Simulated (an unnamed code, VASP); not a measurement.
# MnSe in two plane-wave programs, part 2 of 3

One calculation is typed for both programs; each brings its own data sets and cutoff. How far apart do they land?  The cell comes out of the VASP series on this material, whose earlier steps may have relaxed, scaled or displaced it; both programs get it as it stands.

VASP 6.6.1 and the unnamed code.

So far: The structure; VASP: band structure, r2SCAN.

## 3. The unnamed code: band structure, r2SCAN

Level of this step: the unnamed code beside VASP: Kohn-Sham DFT, plane waves, r2SCAN (unnamed code).

The unnamed code runs on its default PAW (the set named soft_2) files.

The same cell, functional, mesh and smearing now go to the unnamed code, which takes its cutoff from its data sets.

The input, input.yaml:

```yaml
crystal:
  lattice:
    - [0.0, 2.7060442663, 2.7060442663]
    - [2.7060442663, 0.0, 2.7060442663]
    - [5.4094215321, 5.4094215321, 0.0026670005]
  atoms:
    - { symbol: Mn, position: [0.0, 0.0, 0.0], spin: 4.355 }
    - { symbol: Mn, position: [0.0, 0.0, 0.5], spin: -4.355 }
    - { symbol: Se, position: [0.5, 0.5, 0.25] }
    - { symbol: Se, position: [0.5, 0.5, 0.75] }
hamiltonian:
  xc: r2scan
  pseudopotentials: { kind: paw }
magnetization:
  spin_polarized: true
kpoints:
  mp_grid: { grid: [7, 7, 7] }
  band_path:
    path:
      - [0.0, 0.0, 0.0]
      - [0.0, 0.13333, 0.13333]
      - [0.0, 0.3, 0.3]
      - [0.0, 0.46667, 0.46667]
      - [-0.07501, 0.46249, 0.42499]
      - [-0.20003, 0.39998, 0.29997]
      - [-0.32505, 0.33747, 0.17495]
      - [-0.27081, 0.27081, 0.5]
      - [-0.16665, 0.16665, 0.5]
      - [-0.06249, 0.06249, 0.5]
      - [0.0, 0.0, 0.46667]
      - [0.0, 0.0, 0.3]
      - [0.0, 0.0, 0.13333]
      - [0.0, 0.0, 0.0]
      - [-0.11459, 0.11459, 0.0]
      - [-0.20626, 0.20626, 0.0]
      - [-0.32085, 0.32085, 0.0]
      - [-0.37501, 0.24998, 0.24998]
      - [-0.42709, 0.14582, 0.14582]
      - [-0.47917, 0.04166, 0.04166]
      - [-0.49583, 0.0, 0.025]
      - [-0.4854, 0.0, 0.08751]
      - [-0.47496, 0.0, 0.15002]
      - [-0.43746, 0.0, 0.20836]
      - [-0.28122, 0.0, 0.31252]
      - [-0.12499, 0.0, 0.41667]
      - [0.0, 0.5, 0.5]
      - [0.0, 0.48957, 0.60416]
      - [0.0, 0.47914, 0.70831]
      - [0.0, 0.4687, 0.81247]
    npoints: 1
scf:
  occupations: { method: gaussian, width: 0.05 }
  n_extra_bands: 14
output:
  forces: true
  stress: true
  eigenvalues: true
```

Run with:

```console
$ dft run input.yaml --threads 2 --pin off --max-ram 4608MiB --backend cpu --events-out ev --progress --plain --runs-dir out
```

Numbers of over 12 decimals in the logs are rounded to 6 here.

What it wrote:

```text
scf.n_extra_bands = 14 over 31 filled bands (N_el = 62.0): the run solves 45 bands
Engine: dft, aarch64-unknown-linux-gnu
Pseudopotentials: kind: paw
Pseudopotential: Mn, paw, valence charge 15, recommended cutoff 500 eV (meta_gga), Mn.paw
Pseudopotential: Se, paw, valence charge 16, recommended cutoff 500 eV (meta_gga), Se.paw
Functional definition: r2SCAN
  parameter k0 = 0.174
  parameter k1 = 0.065
  parameter a1 = 4.9479
  exchange = r2scan_x(k0 = k0, k1 = k1, a1 = a1)
  correlation = r2scan_c
Crystal: 4 atoms, lattice volume = 79.203 Å³
Basis set: ecut = 500 eV, 1973 PW (Γ), exchange–correlation on 120×120×240 points (64 copies of the dense FFT grid, shifted against one another)
Bands: 45, of which v1, the nominal top of the filled ones, is band 31 counted from 1 (30 counted from 0)
Symmetry: 12 space group operations
Space group: R-3m (ITA 166), of the structure as read, at distance tolerance 4.3e-5 Å
Magnetic group: BNS 166.102 (UNI 1332), of the structure as read, at distance tolerance 4.3e-5 Å
k-points: 44 of 343
Non-local potential: Mn, projectors of the file, l = 0: 3, l = 1: 2, l = 2: 3, l = 3: 1
Non-local potential: Se, projectors of the file, l = 0: 2, l = 1: 2, l = 2: 3, l = 3: 1
PAW form: soft (Blöchl's): semilocal exchange-correlation on the pseudo side does not see the compensation charge
PAW frozen core: Mn, regenerated for the run's functional (the file was generated under x = pbe(κ = 0.804, μ = 0.219515), c = pbe(β = 0.066725))
PAW frozen core: Se, regenerated for the run's functional (the file was generated under x = pbe(κ = 0.804, μ = 0.219515), c = pbe(β = 0.066725))
PAW one-centre angular grid: Mn, 590 points (default); XC on 160 Gauss nodes
PAW one-centre angular grid: Se, 590 points (default); XC on 160 Gauss nodes
Initial density: superposition of atomic densities (chi_scale 0.1, normalization cell, long waves kept (reshape's long-wave potential 0.00 eV rms))
Starting moments: Σ|m| = 8.71 μB on 2 of 4 sites
Starting magnetic order: antiferromagnet; a translation exchanges its spin sublattices: spin-degenerate at every k-point
Initial wavefunctions: pseudopotential atomic-orbital guess
Functional: x = r2scan, c = r2scan; τ floored in thin density (d = 2e-4 eV/Å³)
SCF iter   1: F=—  HF=-18768.998431 eV  |F-HF|=—  |Δ(HF+E_count)|=         —  Δρ=7.19e-2 (↑7.19e-2 ↓7.19e-2)  dr2=1.29e1  dr2_τ=2.39e-2  dr2_m=6.44e-1  M=0.000 μB ∫|m|=8.759 μB  β_m=0.30  ethr=3.10e-3  ⟨swp⟩=4.5  Hψ=6713  notcnv=0  defer=22
Mixer restart at iter 1: flushing history
preconditioner: auto → Kerker (q_TF=auto, 2.619 Å⁻¹)  [metal: Δε(μ)=0.048 eV  Ē_g=10.524 eV  σ=0.050 eV  W_gap=0.48  n_scr=28 (ndim 8)  ℏωp=21.3 eV  f_vac=0.000  D(μ)=0.61/eV (n_scr^D=2)]
spin=Collinear: Kerker preconditioning applied to the charge; magnetization (m = ρ↑ − ρ↓) channel mixes plain (no charge-response kernel on spin).
SCF iter   2: F=—  HF=-18768.196559 eV  |F-HF|=—  |Δ(HF+E_count)|=   8.02e-1  Δρ=3.86e-2 (↑3.86e-2 ↓3.86e-2)  dr2=3.92e0  dr2_τ=3.40e-2  dr2_m=2.73e-1  M=0.000 μB ∫|m|=8.940 μB  β_m=0.30  ethr=3.10e-3  ⟨swp⟩=3.0  Hψ=4079  notcnv=0  defer=337  κ⁻¹=1.0e0(r=1)
preconditioner: auto → Resta (q_TF=auto, 2.619 Å⁻¹)  ε∞=5.0  [insulator: Δε(μ)=0.577 eV  Ē_g=10.587 eV  σ=0.050 eV  W_gap=1.00  n_scr=28 (ndim 8)  ℏωp=21.3 eV  f_vac=0.000  D(μ)=0.00/eV (n_scr^D=0)  ε∞_Penn≈5.0]
spin=Collinear: Resta preconditioning applied to the charge; magnetization (m = ρ↑ − ρ↓) channel mixes plain (no charge-response kernel on spin).
SCF iter   3: F=—  HF=-18767.897981 eV  |F-HF|=—  |Δ(HF+E_count)|=   2.99e-1  Δρ=1.16e-2 (↑1.16e-2 ↓1.16e-2)  dr2=2.88e-1  dr2_τ=4.17e-3  dr2_m=1.58e-2  M=0.000 μB ∫|m|=9.057 μB  β_m=0.30  ethr=3.10e-3  ⟨swp⟩=3.0  Hψ=3505  notcnv=0  defer=342  κ⁻¹=1.2e-2(r=2)
SCF iter   4: F=—  HF=-18767.816241 eV  |F-HF|=—  |Δ(HF+E_count)|=         —  Δρ=7.79e-3 (↑7.79e-3 ↓7.79e-3)  dr2=7.48e-2  dr2_τ=1.84e-3  dr2_m=6.02e-3  M=0.000 μB ∫|m|=9.149 μB  β_m=0.30  ethr=4.65e-4  ⟨swp⟩=2.8  Hψ=2915  notcnv=0  defer=338
Mixer restart at iter 4: flushing history
SCF iter   5: F=—  HF=-18767.822638 eV  |F-HF|=—  |Δ(HF+E_count)|=   6.40e-3  Δρ=5.79e-3 (↑5.79e-3 ↓5.79e-3)  dr2=4.23e-2  dr2_τ=1.08e-3  dr2_m=4.97e-3  M=0.000 μB ∫|m|=9.169 μB  β_m=0.30  ethr=1.21e-4  ⟨swp⟩=2.1  Hψ=2657  notcnv=0  defer=337  κ⁻¹=1.0e0(r=1)
SCF iter   6: F=—  HF=-18767.855195 eV  |F-HF|=—  |Δ(HF+E_count)|=   3.26e-2  Δρ=1.62e-3 (↑1.62e-3 ↓1.62e-3)  dr2=3.08e-3  dr2_τ=6.90e-5  dr2_m=1.20e-3  M=0.000 μB ∫|m|=9.223 μB  β_m=0.30  ethr=6.82e-5  ⟨swp⟩=3.0  Hψ=3824  notcnv=0  defer=337  κ⁻¹=1.5e-2(r=2)
SCF iter   7: F=—  HF=-18767.855481 eV  |F-HF|=—  |Δ(HF+E_count)|=   2.87e-4  Δρ=1.01e-3 (↑1.01e-3 ↓1.01e-3)  dr2=2.52e-3  dr2_τ=2.20e-5  dr2_m=2.96e-4  M=0.000 μB ∫|m|=9.229 μB  β_m=0.30  ethr=4.97e-6  ⟨swp⟩=2.0  Hψ=3545  notcnv=0  defer=337  κ⁻¹=1.9e-3(r=3)
SCF iter   8: F=—  HF=-18767.854554 eV  |F-HF|=—  |Δ(HF+E_count)|=   9.27e-4  Δρ=3.54e-4 (↑3.54e-4 ↓3.54e-4)  dr2=2.05e-4  dr2_τ=3.56e-6  dr2_m=2.28e-5  M=0.000 μB ∫|m|=9.231 μB  β_m=0.30  ethr=4.07e-6  ⟨swp⟩=2.0  Hψ=2737  notcnv=0  defer=337  κ⁻¹=6.6e-4(r=4)
SCF iter   9: F=—  HF=-18767.854504 eV  |F-HF|=—  |Δ(HF+E_count)|=   5.03e-5  Δρ=1.64e-4 (↑1.64e-4 ↓1.64e-4)  dr2=3.99e-5  dr2_τ=4.78e-7  dr2_m=1.29e-6  M=0.000 μB ∫|m|=9.230 μB  β_m=0.30  ethr=3.30e-7  ⟨swp⟩=2.0  Hψ=3591  notcnv=0  defer=337  κ⁻¹=8.4e-5(r=5)
SCF iter  10: F=—  HF=-18767.854574 eV  |F-HF|=—  |Δ(HF+E_count)|=   7.05e-5  Δρ=7.66e-5 (↑7.66e-5 ↓7.66e-5)  dr2=9.02e-6  dr2_τ=9.40e-8  dr2_m=1.02e-6  M=0.000 μB ∫|m|=9.229 μB  β_m=0.30  ethr=6.44e-8  ⟨swp⟩=2.0  Hψ=3040  notcnv=0  defer=337  κ⁻¹=3.3e-5(r=6)
SCF iter  11: F=—  HF=-18767.854582 eV  |F-HF|=—  |Δ(HF+E_count)|=   7.67e-6  Δρ=4.06e-5 (↑4.06e-5 ↓4.06e-5)  dr2=1.20e-6  dr2_τ=2.38e-8  dr2_m=9.75e-7  M=0.000 μB ∫|m|=9.228 μB  β_m=0.30  ethr=1.46e-8  ⟨swp⟩=2.0  Hψ=3300  notcnv=0  defer=337  κ⁻¹=5.2e-6(r=7)
SCF iter  12: F=—  HF=-18767.854583 eV  |F-HF|=—  |Δ(HF+E_count)|=   1.64e-6  Δρ=6.98e-6 (↑6.98e-6 ↓6.98e-6)  dr2=1.02e-7  dr2_τ=2.34e-9  dr2_m=2.99e-9  M=0.000 μB ∫|m|=9.228 μB  β_m=0.30  ethr=1.94e-9  ⟨swp⟩=2.0  Hψ=3124  notcnv=0  defer=337  κ⁻¹=9.7e-8(r=8)
SCF iter  13: F=—  HF=-18767.854583 eV  |F-HF|=—  |Δ(HF+E_count)|=   1.94e-7  Δρ=4.63e-6 (↑4.63e-6 ↓4.63e-6)  dr2=4.24e-8  dr2_τ=7.90e-10  dr2_m=9.09e-10  M=0.000 μB ∫|m|=9.228 μB  β_m=0.30  ethr=1.65e-10  ⟨swp⟩=2.0  Hψ=3124  notcnv=0  defer=337  κ⁻¹=5.6e-8(r=8)
SCF iter  14: F=-18767.854583 eV  HF=-18767.854583 eV  |F-HF|=2.11e-8  |Δ(HF+E_count)|=   1.99e-8  Δρ=2.14e-6 (↑2.14e-6 ↓2.14e-6)  dr2=1.36e-8  dr2_τ=6.39e-11  dr2_m=9.03e-10  M=0.000 μB ∫|m|=9.228 μB  ethr=6.83e-11  ⟨swp⟩=8.2  Hψ=10004  notcnv=0
SCF 1 converged in 14 iterations: F = -18767.854583 eV  dr2 = 1.36e-8
  greatest PAW one-centre occupation: 1.005 electrons in one spin orbital (limit 2), on the Mn atom at site 1 (counted from 0), in its partial waves of l = 1
this state was not tested for a lower state beside it, because the mixer in use, unlike msr1, does not test its closes by its own steps (another_mixer; see scf.mixing.algorithm and scf.lower_state_search)
NSCF: frozen V_eff on 30 k-points
SCF converged after 14 iterations
Magnetization: 0.0000 μB (31.0000 up, 31.0000 down)
Absolute magnetization: 9.2334 μB (∫|ρ↑−ρ↓|, with the PAW one-centre terms)
Spin contamination: 4.8403 ħ² per cell (⟨S²⟩ above its minimum at these occupations)
Per-site moments (μB) at R_I (Å): [(4.363855, 1.115968), (-4.363855, 1.115968), (2.9265681174013457e-18, 1.115968), (-1.450604005135704e-18, 1.115968)]
Free energy (F): -18767.854583 eV
Harris-Foulkes:  -18767.854583 eV  (|F-HF|=2.11e-8)
Internal energy: -18767.854583 eV  (E = F + TS)
E sigma→0 (E₀):  -18767.854583 eV
Fermi energy:    11.521113 eV
--- Per-component energies (eV) ---
  E_band       = -1340.176970
  E_kinetic    = 838.437905
  E_local      = -8762.653156  (includes V_loc(G=0)·N_el)
  E_nonlocal   = -679.278330
  E_hartree    = 4000.715448
  E_xc         = -411.469102
  E_vxc        = -526.528279  (∫ρ·V_xc dr)
  E_paw        = -6488.443491  (= ΣΔE_a)
  E_vpaw       = -243.042888  (= ΣTr[D̂ρ^β])
  E_aug_tail   = -0.000430  (compensation charges beyond the density's cutoff)
  E_vtau       = 31.463179  (kinetic-family band-sum trace: ∫τ·v_τ [+ j·A + Jᵃ·Aᵃ] dr)
  E_ewald      = -7261.067800
  E_core_change = -4.095627  (= ΣΔE_core)
  E_smearing   = -0.000000  (= −TS)
  E_closure    = -0.000000  (closes the sum)
  Σ components = -18767.854583   (vs F -18767.854583, Δ=0.00e0)
--- Forces (eV/Å), atoms counted from 1 ---
  atom   1  Mn     0.00000000     0.00000000     0.00000000
  atom   2  Mn     0.00000000     0.00000000     0.00000000
  atom   3  Se     0.00000000     0.00000000    -0.00000000
  atom   4  Se    -0.00000000    -0.00000000     0.00000000
  max |Σ_I F_I| component: 2.02e-28 eV/Å
--- Stress (GPa, compression-positive) ---
        0.471824      -0.047683       0.047683
       -0.047683       0.471824       0.047683
        0.047683       0.047683       0.471824
  P = ⅓ Tr σ = 0.4718 GPa (4.718 kbar)
--- Band table (eV; the first three rows and the last of 88) ---
  k-point 0 ↑: bands = [... 27 lower, 9.6277, 9.8222, 9.8222, 9.8353, 12.8792, 12.8792, 12.9338, 13.6316, ... 10 higher]
  k-point 1 ↑: bands = [... 27 lower, 9.3019, 9.4198, 10.1610, 10.1610, 12.8691, 12.8691, 12.9325, 14.0026, ... 10 higher]
  k-point 2 ↑: bands = [... 27 lower, 8.9725, 8.9725, 10.5216, 10.5216, 12.8418, 12.8418, 12.8524, 13.9524, ... 10 higher]
  k-point 43 ↓: bands = [... 27 lower, 7.9731, 8.3369, 8.8979, 9.8859, 12.7138, 13.1861, 13.3455, 13.4292, ... 10 higher]
```

The job ended after 43 s (2 threads of Arm Neoverse N1, shared host; peak memory 0.79 GiB).

Reading the cycles: dr2 is the Hartree energy of the density residual (eV), the measure of convergence; HF is the Harris–Foulkes estimate of the energy, which meets the free energy F at convergence.

## 4. Side by side

Known differences besides the PAW data sets themselves: VASP keeps PBE cores, the unnamed code makes them for the functional; the data sets hold 62 valence electrons in the unnamed code (default PAW (the set named soft_2) files) and 38 in VASP; the cutoff is 500 eV in the unnamed code and 400 eV in VASP; site moments are counted in spheres of each program's own size. Total energies have different zeros and are not compared.

Both answers:

```csv
quantity,unnamed code,VASP,difference
pressure (GPa),0.47,-0.02,+0.49
moment on Mn1 (μB),4.36,4.36,+0.01
moment on Mn2 (μB),-4.36,-4.36,-0.01
```

The unnamed code's pressure holds a Pulay correction of 0.07 GPa; VASP's holds none.

## 5. The unnamed code: single point, r2SCAN

With cell and atoms fixed, the geometry can't cause a difference; cores, projectors, grids and the points listed under the comparison can. The cell compared in this pair holds 77.62 Å³, against 79.20 Å³ for the pair before.

The cell is a member of a volume series, scaled by 0.98 from a relaxed one, so a pressure remains.

The input, input.yaml:

```yaml
crystal:
  lattice:
    - [0.0, 2.6878823482, 2.6878823482]
    - [2.6878823482, 0.0, 2.6878823482]
    - [5.3731155957, 5.3731155957, 0.0026491006]
  atoms:
    - { symbol: Mn, position: [0.0, 0.0, 0.0], spin: 4.355 }
    - { symbol: Mn, position: [0.0, 0.0, 0.5], spin: -4.355 }
    - { symbol: Se, position: [0.5, 0.5, 0.25] }
    - { symbol: Se, position: [0.5, 0.5, 0.75] }
hamiltonian:
  xc: r2scan
  pseudopotentials: { kind: paw }
magnetization:
  spin_polarized: true
kpoints:
  mp_grid: { grid: [7, 7, 7] }
scf:
  occupations: { method: gaussian, width: 0.05 }
  n_extra_bands: 11
output:
  forces: true
  stress: true
  eigenvalues: true
  write_density: true
  write_potential: true
  elf: true
  volumetric_format: npy
```

What it wrote:

```text
[...]
Crystal: 4 atoms, lattice volume = 77.619 Å³
Basis set: ecut = 500 eV, 1937 PW (Γ), exchange–correlation on 120×120×240 points (64 copies of the dense FFT grid, shifted against one another)
Bands: 42, of which v1, the nominal top of the filled ones, is band 31 counted from 1 (30 counted from 0)
Symmetry: 12 space group operations
[...]
k-point 1 ↑: bands = [... 27 lower, 9.5956, 9.7328, 10.4912, 10.4912, 13.1704, 13.1704, 13.2402, 14.4727, ... 7 higher]
  k-point 2 ↑: bands = [... 27 lower, 9.2511, 9.2511, 10.8696, 10.8696, 13.1415, 13.1415, 13.1607, 14.3069, ... 7 higher]
  k-point 43 ↓: bands = [... 27 lower, 8.3114, 8.6708, 9.2379, 10.2329, 13.0338, 13.4995, 13.6675, 13.7519, ... 7 higher]
[key lines of the parts left out:]
SCF converged after 14 iterations
Magnetization: 0.0000 μB (31.0000 up, 31.0000 down)
Free energy (F): -18767.842317 eV
Fermi energy:    11.846420 eV
P = ⅓ Tr σ = 2.0358 GPa (20.358 kbar)
```

It took 39 s on 2 threads; peak memory 0.78 GiB.

The run ends at a pressure of 2.04 GPa.

## 6. VASP: single point, r2SCAN

The same cell, functional, mesh and smearing now go to VASP, with its own data sets and cutoff.

The input, INCAR:

```
SYSTEM = MnSe
PREC = Accurate
ENCUT = 400
EDIFF = 1E-06
NELM = 100
ISMEAR = 0
SIGMA = 0.05
LREAL = .FALSE.
ALGO = Normal
METAGGA = R2SCAN
LASPH = .TRUE.
NBANDS = 27
ISPIN = 2
MAGMOM = 4.355 -4.355 0 0
LMAXMIX = 4
LORBIT = 11
LWAVE = .FALSE.
LCHARG = .FALSE.
KPAR = 4
ISIF = 2
```

The input, POSCAR:

```
MnSe
1.0
    0.0000000000      2.6878823482      2.6878823482
    2.6878823482      0.0000000000      2.6878823482
    5.3731155957      5.3731155957      0.0026491006
Mn Se
2 2
Direct
    0.0000000000      0.0000000000      0.0000000000
    0.0000000000      0.0000000000      0.5000000000
    0.5000000000      0.5000000000      0.2500000000
    0.5000000000      0.5000000000      0.7500000000
```

The input, KPOINTS:

```
Automatic mesh
0
Gamma
7 7 7
0 0 0
```

The projector-augmented-wave data sets are Mn_pv and Se (PBE family, release 64).

Run with:

```console
$ mpirun -np 4 vasp_std
```

What it wrote:

```text
[banner, memory and clock lines left out]
running    4 mpi-ranks, on    1 nodes
[...]
[... a notice as in an earlier step ...]

 LDA part: xc-table for (None), standard interpolation
 POSCAR, INCAR and KPOINTS ok, starting setup
[...]
entering main loop
       N       E                     dE             d eps       ncg     rms          rms(c)
DAV:   1     0.292984079474E+03    0.29298E+03   -0.18872E+04  5344   0.126E+03
DAV:   2    -0.450622403061E+02   -0.33805E+03   -0.32759E+03  4815   0.378E+02
DAV:   3    -0.690932949871E+02   -0.24031E+02   -0.23685E+02  5700   0.105E+02
DAV:   4    -0.696789101307E+02   -0.58562E+00   -0.58388E+00  5381   0.160E+01
[...]
DAV:  17    -0.618774523050E+02    0.11250E-05   -0.11968E-07  2673   0.250E-03    0.977E-04
DAV:  18    -0.618774511715E+02    0.11335E-05   -0.15195E-08  2655   0.905E-04    0.328E-04
DAV:  19    -0.618774509414E+02    0.23008E-06   -0.31282E-09  2649   0.450E-04
   1 F= -.61877451E+02 E0= -.61877451E+02  d E =-.535245E-18  mag=    -0.0000
```

Hardware: 4 MPI ranks of Intel Xeon 6975P-C (Granite Rapids), shared host.

From OUTCAR (step 6):

```text
  Total        0.7351015      0.7351015      0.7351015     -0.0382654      0.0382654      0.0382654
  in kB       15.1735879     15.1735879     15.1735879     -0.7898551      0.7898551      0.7898551
  external PRESSURE =      15.1735879 kB  Pullay stress =       0.0000000 kB

 POSITION                                       TOTAL-FORCE (eV/Angst)
 -----------------------------------------------------------------------------------
      0.00000      0.00000      0.00000         0.000000      0.000000     -0.000000
      2.68656      2.68656      0.00132        -0.000000      0.000000      0.000000
      2.68722      2.68722      2.68854        -0.000000     -0.000000     -0.000000
      5.37378      5.37378      2.68987        -0.000000     -0.000000      0.000000
 -----------------------------------------------------------------------------------
    total drift:                                0.000000      0.000000      0.000000

  FREE ENERGIE OF THE ION-ELECTRON SYSTEM (eV)
  ---------------------------------------------------
  free  energy   TOTEN  =       -61.8774509414 eV

  energy  without entropy=      -61.8774509414  energy(sigma->0) =      -61.87745094

 magnetization (x)
# of ion       s       p       d       tot
------------------------------------------
    1        0.020   0.015   4.303   4.337
    2       -0.020  -0.015  -4.303  -4.337
    3        0.000   0.000   0.000   0.000
    4        0.000   0.000   0.000   0.000
--------------------------------------------------
tot          0.000   0.000   0.000   0.000

[... 3 further parts left out ...]
[key lines of the parts left out:]
E-fermi :   5.7243
```

The gap is read on the k-mesh alone, so it is an upper bound where the band edges lie off the mesh. The scan keeps the cell's shape and the fractional positions fixed.

## 7. Differences

Both answers:

| quantity | unnamed code | VASP | difference |
| --- | --- | --- | --- |
| pressure (GPa) | 2.04 | 1.52 | +0.52 |
| gap on the k mesh (eV) | 1.492 | 1.485 | +0.008 |
| moment on Mn1 (μB) | 4.34 | 4.34 | 0.00 |
| moment on Mn2 (μB) | -4.34 | -4.34 | 0.00 |

The unnamed code's pressure holds a Pulay correction of 0.07 GPa; VASP's holds none.

## 8. What moves the difference

An all-electron run, which needs no data sets, serves as referee.

```
                              run  difference in gap on the k mesh (eV)
                         as above                                0.0075
The unnamed code's all-electron LAPW method                                 0.017
```

The further unnamed-code run took 3.1 min on 2 threads of Arm Neoverse N1, shared host.

(Continued in part 3 of 3.)

[Lines on the potential files, build, host, timing and source positions are cut from VASP's logs without a mark.]

[Logs are printed without paths, hosts, clocks, repeated set-up lines and the standing remarks that a program may print on its own settings, such as how far it seeks lower states.]

[Hosts, paths, dates, database ids (printed as entryN), source tags and the programs' standing remarks are cut or masked in the printed files.]
